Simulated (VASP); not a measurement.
# TeAs (Fm-3m) in VASP: further runs, part 2 of 2

VASP 6.6.1. The steps go on from the part before.

### 3 Single point, PBEsol

This run uses another cell than the first one, of 26.14 Å³/atom, 1.020 times its volume.

INCAR

```
PREC     = Accurate       # precision mode
ENCUT    = 520            # plane-wave cutoff, eV
EDIFF    = 1E-6           # SCF threshold, eV
ISMEAR   = 1              # smearing method
SIGMA    = 0.1            # smearing width, eV
LREAL    = False          # projectors in reciprocal space
LASPH    = True           # aspherical terms in the spheres
NELM     = 80             # most SCF steps
ALGO     = Normal         # electronic algorithm
ISIF     = 2              # what is computed and relaxed
LWAVE    = False          # write WAVECAR
LCHARG   = False          # write CHGCAR
GGA      = PS             # functional
NBANDS   = 12             # bands
```

KPOINTS

```
Automatic mesh
0
Gamma
  8 8 8
```

POSCAR

```
TeAs
1.0
    0.0000000000      2.9676670000      2.9676670000
    2.9676670000      0.0000000000      2.9676670000
    2.9676670000      2.9676670000      0.0000000000
Te As
1 1
Direct
    0.5000000000      0.5000000000      0.5000000000
    0.0000000000      0.0000000000      0.0000000000
```

Potentials or basis: VASP PAW PBE potentials, release 64 (Te, As).

Run with:

```bash
> cat potpaw_PBE.64/Te/POTCAR potpaw_PBE.64/As/POTCAR > POTCAR
> mpirun -np 1 vasp_std > vasp.out
```

OUTCAR:

```text
PREC = Accurate
   ENCUT = 520
   EDIFF = 1E-6
   ISMEAR = 1
   LREAL = False
   LASPH = True
   NELM = 80
   ISIF = 2
   GGA = PS

 ion  position               nearest neighbor table
   1  0.500  0.500  0.500-   2 2.97   2 2.97   2 2.97   2 2.97   2 2.97   2 2.97
   2  0.000  0.000  0.000-   1 2.97   1 2.97   1 2.97   1 2.97   1 2.97   1 2.97

  LATTYP: Found a face centered cubic cell.
 ALAT       =     5.9353340000

  Lattice vectors:

 A1 = (   0.0000000000,   2.9676670000,   2.9676670000)
 A2 = (   2.9676670000,   0.0000000000,   2.9676670000)
 A3 = (   2.9676670000,   2.9676670000,   0.0000000000)

Analysis of symmetry for initial positions (statically):
=====================================================================
 Subroutine PRICEL returns:
 Original cell was already a primitive cell.

 Routine SETGRP: Setting up the symmetry group for a
 face centered cubic supercell.

 Subroutine GETGRP returns: Found 48 space group operations
 (whereof 48 operations were pure point group operations)
 out of a pool of 48 trial point group operations.

The static configuration has the point symmetry O_h .

Analysis of symmetry for dynamics (positions and initial velocities):
=====================================================================
 Subroutine PRICEL returns:
 Original cell was already a primitive cell.

 Routine SETGRP: Setting up the symmetry group for a
 face centered cubic supercell.

 Subroutine GETGRP returns: Found 48 space group operations
 (whereof 48 operations were pure point group operations)
 out of a pool of 48 trial point group operations.

The dynamic configuration has the point symmetry O_h .

 Subroutine INISYM returns: Found 48 space group operations
 (whereof 48 operations are pure point group operations),
 and found     1 'primitive' translations

----------------------------------------------------------------------------------------

                                     Primitive cell

  volume of cell :      52.2728

  direct lattice vectors                    reciprocal lattice vectors
     0.000000000  2.967667000  2.967667000    -0.168482515  0.168482515  0.168482515
     2.967667000  0.000000000  2.967667000     0.168482515 -0.168482515  0.168482515
     2.967667000  2.967667000  0.000000000     0.168482515  0.168482515 -0.168482515

  length of vectors
     4.196914920  4.196914920  4.196914920     0.291820276  0.291820276  0.291820276

  position of ions in fractional coordinates (direct lattice)
     0.500000000  0.500000000  0.500000000
     0.000000000  0.000000000  0.000000000

  ion indices of the primitive-cell ions
   primitive index   ion index
                 1           1
                 2           2

----------------------------------------------------------------------------------------

 KPOINTS: Automatic mesh

Automatic generation of k-mesh.
 Grid dimensions read from file:
 generate k-points for:    8    8    8

 Generating k-lattice:

  Cartesian coordinates                     Fractional coordinates (reciprocal lattice)
    -0.021060314  0.021060314  0.021060314     0.125000000  0.000000000  0.000000000
     0.021060314 -0.021060314  0.021060314     0.000000000  0.125000000  0.000000000
     0.021060314  0.021060314 -0.021060314     0.000000000  0.000000000  0.125000000

  Length of vectors
     0.036477535  0.036477535  0.036477535

  Shift w.r.t. Gamma in fractional coordinates (k-lattice)
     0.000000000  0.000000000  0.000000000

 Subroutine IBZKPT returns following result:
 ===========================================

 Found     29 irreducible k-points:

 Following reciprocal coordinates:
            Coordinates               Weight
  0.000000  0.000000  0.000000      1.000000
  0.125000  0.000000  0.000000      8.000000
  0.250000  0.000000  0.000000      8.000000
  0.375000  0.000000  0.000000      8.000000
  0.500000  0.000000  0.000000      4.000000
  0.125000  0.125000  0.000000      6.000000
[... 16 lines left out ...]
  0.500000  0.250000  0.125000     48.000000
 -0.375000  0.250000  0.125000     24.000000
 [... further k-points ...]
   k-points           NKPTS =     29   k-points in BZ     NKDIM =     29   number of bands    NBANDS=     12
   number of dos      NEDOS =    301   number of ions     NIONS =      2
   total plane-waves  NPLWV =  32768
   dimension x,y,z NGX =    32 NGY =   32 NGZ =   32
   dimension x,y,z NGXF=    64 NGYF=   64 NGZF=   64
   ions per type =               1   1
   NGX,Y,Z   is equivalent  to a cutoff of  12.68, 12.68, 12.68 a.u.
   NGXF,Y,Z  is equivalent  to a cutoff of  25.35, 25.35, 25.35 a.u.
 SYSTEM =  unknown system
   PREC   = accura    normal or accurate (medium, high low for compatibility)
   ISTART =      0    job   : 0-new  1-cont  2-samecut
   ICHARG =      2    charge: 1-file 2-atom 10-const
   ISPIN  =      1    spin polarized calculation?
   LNONCOLLINEAR =      F non collinear calculations
   LSORBIT =      F    spin-orbit coupling
   LASPH  =      T    aspherical Exc in radial PAW
   ENCUT  =  520.0 eV  38.22 Ry    6.18 a.u.   7.80  7.80  7.80*2*pi/ulx,y,z
   NELM   =     80;   NELMIN=  2; NELMDL= -5     # of ELM steps
   EDIFF  = 0.1E-05   stopping-criterion for ELM
   LREAL  =      F    real-space projection
   EDIFFG = 0.1E-04   stopping-criterion for IOM
   NSW    =      0    number of steps for IOM
   IBRION =     -1    ionic relax: 0-MD 1-quasi-New 2-CG
   NFREE  =      0    steps in history (QN), initial steepest desc. (CG)
   ISIF   =      2    stress and relaxation
   ISYM   =      2    0-nonsym 1-usesym 2-fastsym
   POTIM  = 0.5000    time-step for ionic-motion
   TEBEG  =    0.0;   TEEND  =   0.0 temperature during run
   PSTRESS=    0.0 pullay stress
   NELECT =      11.0000    total number of electrons
   NUPDOWN=      -1.0000    fix difference up-down
   EMIN   =  10.00;   EMAX   =-10.00  energy-range for DOS
   EFERMI =   0.00;   METHOD = LEGACY
   ISMEAR =     1;   SIGMA  =   0.10  broadening in eV -4-tet -1-fermi 0-gaus
   EFERMI_NEDOS =   21; number of points for ismear=-14 and -15
   IALGO  =     38    algorithm
   IMIX   =      4    mixing-type and parameters
     AMIX     =   0.40;   BMIX     =  1.00
     AMIX_MAG =   1.60;   BMIX_MAG =  1.00
  volume/ion in A,a.u.               =      26.14       176.38
  Fermi-wavevector in a.u.,A,eV,Ry     =   0.973749  1.840120 12.900881  0.948188
  Thomas-Fermi vector in A             =   2.104154
   LORBIT       =      0    0 simple, 1 ext, 2 COOP (PROOUT), +10 PAW based schemes
   GGA     = PS    functional components
   LHFCALC =     F    Hartree Fock is set to
   AEXX    =    0.0000 exact exchange contribution
   IVDW    =     0    specifies the selected vdW correction
   LEPSILON=     F    determine dielectric tensor
   LRPA    =     F    only Hartree local field effects (RPA)
 non-spin polarized calculation
 Methfessel and Paxton  Order N= 1 SIGMA  =   0.10
  energy-cutoff  :      520.00
  volume of cell :       52.27
 maximum number of plane-waves:      1424
   NGX = 15   NGY = 15   NGZ = 15

 number of electron      11.0000000 magnetization

 Free energy of the ion-electron system (eV)
  ---------------------------------------------------
  ext. energy  EPLUGINS =         0.00000000
  ---------------------------------------------------
  free energy    TOTEN  =        -8.48709743 eV

  energy without entropy =       -8.48547247  energy(sigma->0) =       -8.48655578

 E-fermi :   6.1791     XC(G=0):  -9.9190

 val. band max:        6.1532336286   @ k =   0.3750   0.0000   0.0000
 cond. band min:       6.3716663960   @ k =   0.5000   0.1250   0.0000
 fundamental gap:      0.2184327674
 Fermi energy:         6.1790581257

 k-point     1 :       0.0000    0.0000    0.0000
  band No.  band energies     occupation
      1      -7.9439      2.00000
      2      -0.7654      2.00000
      3       3.7081      2.00000
      4       3.7081      2.00000
      5       3.7081      2.00000
      6       8.5895      0.00000
      7       8.5895      0.00000
      8       8.5895      0.00000
      9      11.1912      0.00000
     10      11.1912      0.00000
     11      11.1912      0.00000
     12      13.2563      0.00000
[... 331 lines left out ...]
 k-point    24 :      -0.3750    0.2500    0.1250
  band No.  band energies     occupation
      1      -5.3530      2.00000
      2      -4.7605      2.00000
      3       1.9069      2.00000
      4       1.9149      2.00000
      5       4.9101      2.00000
      6       5.4458      2.00000
      7       8.6892      0.00000
      8       8.8801      0.00000
      9      12.6449      0.00000
     10      12.7461      0.00000
     11      16.3296      0.00000
     12      16.5471      0.00000

 [... further k-points ...]
[... 5 lines left out ...]
  --------------------------------------------------------------------------------------
  -------------------------------------------------------------------------------------
  Total       -0.8654825     -0.8654825     -0.8654825      0.0000000      0.0000000      0.0000000
  in kB      -26.5273213    -26.5273213    -26.5273213      0.0000000      0.0000000      0.0000000
  external PRESSURE =     -26.5273213 kB  Pullay stress =       0.0000000 kB

 VOLUME and BASIS-vectors are now :
 -----------------------------------------------------------------------------
  energy-cutoff  :      520.00
  volume of cell :       52.27
      direct lattice vectors                 reciprocal lattice vectors
     0.000000000  2.967667000  2.967667000    -0.168482515  0.168482515  0.168482515
     2.967667000  0.000000000  2.967667000     0.168482515 -0.168482515  0.168482515
     2.967667000  2.967667000  0.000000000     0.168482515  0.168482515 -0.168482515

 POSITION                                       TOTAL-FORCE (eV/Angst)
 -----------------------------------------------------------------------------------
      2.96767      2.96767      2.96767         0.000000     -0.000000      0.000000
      0.00000      0.00000      0.00000        -0.000000      0.000000     -0.000000
 -----------------------------------------------------------------------------------
    total drift:                                0.000000     -0.000000     -0.000000

  FREE ENERGIE OF THE ION-ELECTRON SYSTEM (eV)
  ---------------------------------------------------
  free  energy   TOTEN  =        -8.4870974313 eV

  energy  without entropy=       -8.4854724732  energy(sigma->0) =       -8.48655578
```

Run time: 12 s. Hardware: 1 thread of AMD EPYC 9R45 (Zen 5), shared host; peak memory 0.15 GiB.

Results:

| Quantity | Value |
| --- | --- |
| Free energy | -8.4871 eV |
| Pressure | -2.7 GPa |
| Band gap on the k mesh | none (metal or under the smearing width) |

Caveat: the PAW data sets were made with another functional, which shifts forces and pressure a little.

### 4 Single point, PBEsol

This run uses another cell than the first one, of 26.66 Å³/atom, 1.041 times its volume.

INCAR

```
SYSTEM = TeAs
PREC = Accurate ; ENCUT = 520
EDIFF = 1E-6 ; ISMEAR = 1
SIGMA = 0.1 ; LREAL = .False.
LASPH = .True. ; NELM = 80
ALGO = Normal ; ISIF = 2
LWAVE = .False. ; LCHARG = .False.
GGA = PS ; NBANDS = 12
```

KPOINTS

```
regular mesh
0
Gamma
  8 8 8
  0 0 0
```

POSCAR

```
TeAs
1.0
    0.0000000000      2.9873209966      2.9873209966
    2.9873209966      0.0000000000      2.9873209966
    2.9873209966      2.9873209966      0.0000000000
Te As
1 1
Direct
    0.5000000000      0.5000000000      0.5000000000
    0.0000000000      0.0000000000      0.0000000000
```

Run with:

```bash
> cat potpaw_PBE.64/Te/POTCAR potpaw_PBE.64/As/POTCAR > POTCAR
> mpirun -np 1 vasp_std > vasp.out
```

Run time: 15 s. Hardware: 1 thread of AMD EPYC 9R45 (Zen 5), shared host; peak memory 0.15 GiB.

The run converged. Its results:

| Quantity | Value |
| --- | --- |
| Free energy | -8.4660 eV |
| Pressure | -3.8 GPa |
| Band gap on the k mesh | none (metal or under the smearing width) |

Levels at points of the mesh, in eV from the Fermi level:
```
           k point  band 2  band 3  band 4  band 5  band 6  band 7  band 8  band 9
(0.00, 0.00, 0.00)   -7.04   -2.42   -2.42   -2.42    2.36    2.36    2.36    5.06
(0.50, 0.00, 0.00)  -11.11   -1.56   -1.56   -1.23   -1.08   -1.08   -0.49    8.34
(0.50, 0.50, 0.00)   -9.41   -6.21   -4.22   -4.22    2.29    4.04    4.04    5.62
```

Caveat: the PAW data sets were made with another functional, which shifts forces and pressure a little. The run has no spin-orbit coupling, so splittings on Te are missing.

### 5 Single point, PBEsol

This run uses another cell than the first one, of 27.18 Å³/atom, 1.061 times its volume.

INCAR

```
  PREC = Accurate
  ENCUT = 520
  EDIFF = 1E-7
  ISMEAR = 1
  SIGMA = 0.1
  LREAL = False
  LASPH = True
  NELM = 80
  ALGO = Normal
  ISIF = 2
  LWAVE = False
  LCHARG = False
  GGA = PS
  NBANDS = 12
```

KPOINTS

```
Automatic mesh
0
Gamma
  8 8 8
```

POSCAR

```
TeAs
1.0
    0.0000000000      3.0067197285      3.0067197285
    3.0067197285      0.0000000000      3.0067197285
    3.0067197285      3.0067197285      0.0000000000
Te As
1 1
Direct
    0.5000000000      0.5000000000      0.5000000000
    0.0000000000      0.0000000000      0.0000000000
```

Run with:

```bash
> cat potpaw_PBE.64/Te/POTCAR potpaw_PBE.64/As/POTCAR > POTCAR
> mpirun -np 1 vasp_std > vasp.out
```

Run time: 15 s. Hardware: 1 thread of AMD EPYC 9R45 (Zen 5), shared host; peak memory 0.14 GiB.

It converged, with:

```
Free energy            : -8.4379 eV
Pressure               : -4.8 GPa
Band gap on the k mesh : none (metal or under the smearing width)
```

Levels at points of the mesh, in eV from the Fermi level:
```tsv
k point	band 3	band 4	band 5	band 6	band 7	band 8
(0.00, 0.00, 0.00)	-2.37	-2.37	-2.37	2.32	2.32	2.32
(0.50, 0.00, 0.00)	-1.52	-1.52	-1.24	-1.04	-1.04	-0.51
(0.50, 0.50, 0.00)	-6.07	-4.13	-4.13	2.37	3.94	3.94
```

Caveat: the PAW data sets were made with another functional, which shifts forces and pressure a little.

### 6 Single point, PBEsol

This run uses another cell than the first one, of 27.70 Å³/atom, 1.082 times its volume.

INCAR

```
SYSTEM = TeAs
ALGO = Normal ; EDIFF = 1E-6
ENCUT = 520 ; GGA = PS
ISIF = 2 ; ISMEAR = 1
LASPH = .TRUE. ; LCHARG = .FALSE.
LREAL = .FALSE. ; LWAVE = .FALSE.
NBANDS = 12 ; NELM = 100
PREC = Accurate ; SIGMA = 0.1
```

KPOINTS

```
k-points
0
G
  8 8 8
  0 0 0
```

POSCAR

```
TeAs
1.0
    0.0000000000      3.0258713259      3.0258713259
    3.0258713259      0.0000000000      3.0258713259
    3.0258713259      3.0258713259      0.0000000000
Te As
1 1
Direct
    0.5000000000      0.5000000000      0.5000000000
    0.0000000000      0.0000000000      0.0000000000
```

Potentials or basis: VASP PAW PBE potentials, release 64 (Te, As).

Run with:

```bash
> cat potpaw_PBE.64/Te/POTCAR potpaw_PBE.64/As/POTCAR > POTCAR
> mpirun -np 1 vasp_std > vasp.out
```

Run time: 13 s. Hardware: 1 thread of AMD EPYC 9R45 (Zen 5), shared host; peak memory 0.14 GiB.

Results (log left out):

* Free energy: -8.4034 eV
* Pressure: -5.7 GPa
* Band gap on the k mesh: none (metal or under the smearing width)

Levels at points of the mesh, in eV from the Fermi level:
```csv
k point,band 3,band 4,band 5,band 6,band 7,band 8
"(0.00, 0.00, 0.00)",-2.33,-2.33,-2.33,2.27,2.27,2.27
"(0.50, 0.00, 0.00)",-1.49,-1.49,-1.25,-1.00,-1.00,-0.52
"(0.50, 0.50, 0.00)",-5.93,-4.04,-4.04,2.46,3.84,3.84
```

Caveat: the PAW data sets were made with another functional, which shifts forces and pressure a little. The run has no spin-orbit coupling, so splittings on Te are missing.

### 7 Overview

| cell | gap on the mesh (eV) | pressure (GPa) |
| --- | --- | --- |
| Fm-3m, 25.61 Å³/atom | none | -1.4 |
| Fm-3m, 26.14 Å³/atom | none | -2.7 |
| Fm-3m, 26.66 Å³/atom | none | -3.8 |
| Fm-3m, 27.18 Å³/atom | none | -4.8 |
| Fm-3m, 27.7 Å³/atom | none | -5.7 |

Alike in all rows: task single point; level PBEsol; potentials or basis VASP PAW PBE potentials, release 64 (Te, As); no spin polarisation; k mesh 8 × 8 × 8; cutoff (eV) 520; smearing methfessel-paxton 0.1 eV.

Every run on the cell as given and a fine mesh finds a metal.

Caveats: the PAW data sets were made with another functional, which shifts forces and pressure a little.

Absolute energies hang on the potentials; compare differences alone.
